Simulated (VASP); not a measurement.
## Rb4Be8B4O12F7 (a cell with a defect): single point with PBE

Crystal: Rb4Be8B4O12F7 (a cell with a defect).

```
CELL_PARAMETERS angstrom
-4.56180 -2.63376 6.95787
4.56180 -2.63376 6.95787
0.00000 5.26752 6.95787
ATOMIC_POSITIONS crystal
Rb 0.94330 0.01945 0.99930
Rb 0.47140 0.57230 0.98009
Rb 0.51538 0.06795 0.48840
Rb 0.00067 0.48046 0.47880
Be 0.23176 0.18496 0.21371
Be 0.84861 0.77921 0.80751
Be 0.68429 0.67105 0.16869
Be 0.31639 0.28958 0.82695
Be 0.71125 0.21298 0.68790
Be 0.30031 0.82883 0.32778
Be 0.23769 0.67388 0.71902
Be 0.85672 0.30265 0.32133
B 0.53785 0.49091 0.50707
B 0.04610 0.00792 0.52857
B 0.03360 0.49261 0.99937
B 0.51257 0.99343 0.98195
O 0.55321 0.64614 0.37004
O 0.69530 0.32952 0.50947
O 0.39298 0.47987 0.66298
O 0.05076 0.18058 0.36237
O 0.20460 0.86018 0.51933
O 0.89255 0.97923 0.67350
O 0.03987 0.65285 0.86326
O 0.17500 0.32082 0.02100
O 0.86118 0.50174 0.13735
O 0.52017 0.15183 0.83646
O 0.64700 0.83313 0.98090
O 0.34533 0.98868 0.14694
F 0.37999 0.22915 0.22421
F 0.84795 0.72957 0.67571
F 0.21704 0.21566 0.77246
F 0.75293 0.28345 0.77165
F 0.24863 0.69218 0.29459
F 0.30514 0.77919 0.77034
F 0.80793 0.21336 0.24813
```

```yaml
Program: VASP 6.6.1
Task: single point
Functional: PBE
Potentials_or_basis: VASP PAW PBE potentials, release 64 (Rb_sv, Be, B, O, F)
Cutoff: 520 eV
k_mesh: 1 × 1 × 1
Occupations: fermi-dirac, width 0.05 eV
Spin: no spin polarisation
```

```json
{
 "Pressure": "-1.6 GPa",
 "Largest force": "4.091 eV/Å",
 "Band gap on the k mesh": "none (metal or under the smearing width)"
}
```

Forces on the atoms (eV/Å):
```
Rb  -0.228 -0.157  0.501
Rb  -1.007  0.621  0.496
Rb  -0.344  0.327  0.190
Rb   0.068  0.023  0.643
Be  -1.110 -2.086 -0.767
Be   0.905 -0.988  2.136
Be  -0.280  0.124  0.322
Be  -0.262 -0.399 -0.384
Be  -1.939  2.739 -2.341
Be  -1.240 -0.069 -1.249
Be   0.560 -1.455  0.195
Be   0.115 -0.327 -0.569
B   -1.449  0.673  0.524
B    0.202  0.086 -0.982
B   -0.681  2.023 -0.261
B    2.537  1.650 -0.037
O    0.854 -1.468 -0.943
O    2.451 -2.791 -1.291
O    1.797  0.778 -0.025
O   -0.634  3.894  0.340
O    0.692 -0.407 -0.601
O    1.631 -1.933  1.618
O   -1.037 -0.097 -0.118
O    2.742 -1.501  0.924
O   -0.307 -0.013  0.890
O   -0.737  1.642 -0.602
O   -2.472  0.645  0.269
O   -1.128 -1.942  0.911
F    0.667  0.210 -0.294
F   -0.371  0.167 -2.859
F   -0.042 -0.676  0.664
F    0.105  0.362  3.747
F    0.246 -0.171  0.995
F    0.062  0.191 -0.682
F   -0.365  0.324 -1.362
```

Stress tensor (GPa, compression positive):
```
-3.37 -1.11 -0.47
-1.11 -4.28  2.03
-0.47  2.03  2.94
```

Levels at points of the mesh, in eV from the Fermi level:
| k point | band 89 | band 90 | band 91 | band 92 | band 93 | band 94 | band 95 | band 96 | band 97 | band 98 |
| --- | --- | --- | --- | --- | --- | --- | --- | --- | --- | --- |
| (0.00, 0.00, 0.00) | -5.06 | -5.02 | -4.99 | -4.81 | 0.00 | 1.63 | 1.93 | 2.07 | 2.26 | 2.30 |

Wall time 3 min on 1 thread of Intel(R) Xeon(R) Platinum 8488C (Sapphire Rapids) (shared host), peak memory 0.7 GiB.

Caveat: an odd number of electrons without spin polarisation forces a metal; a magnetic or distorted state may lie lower.
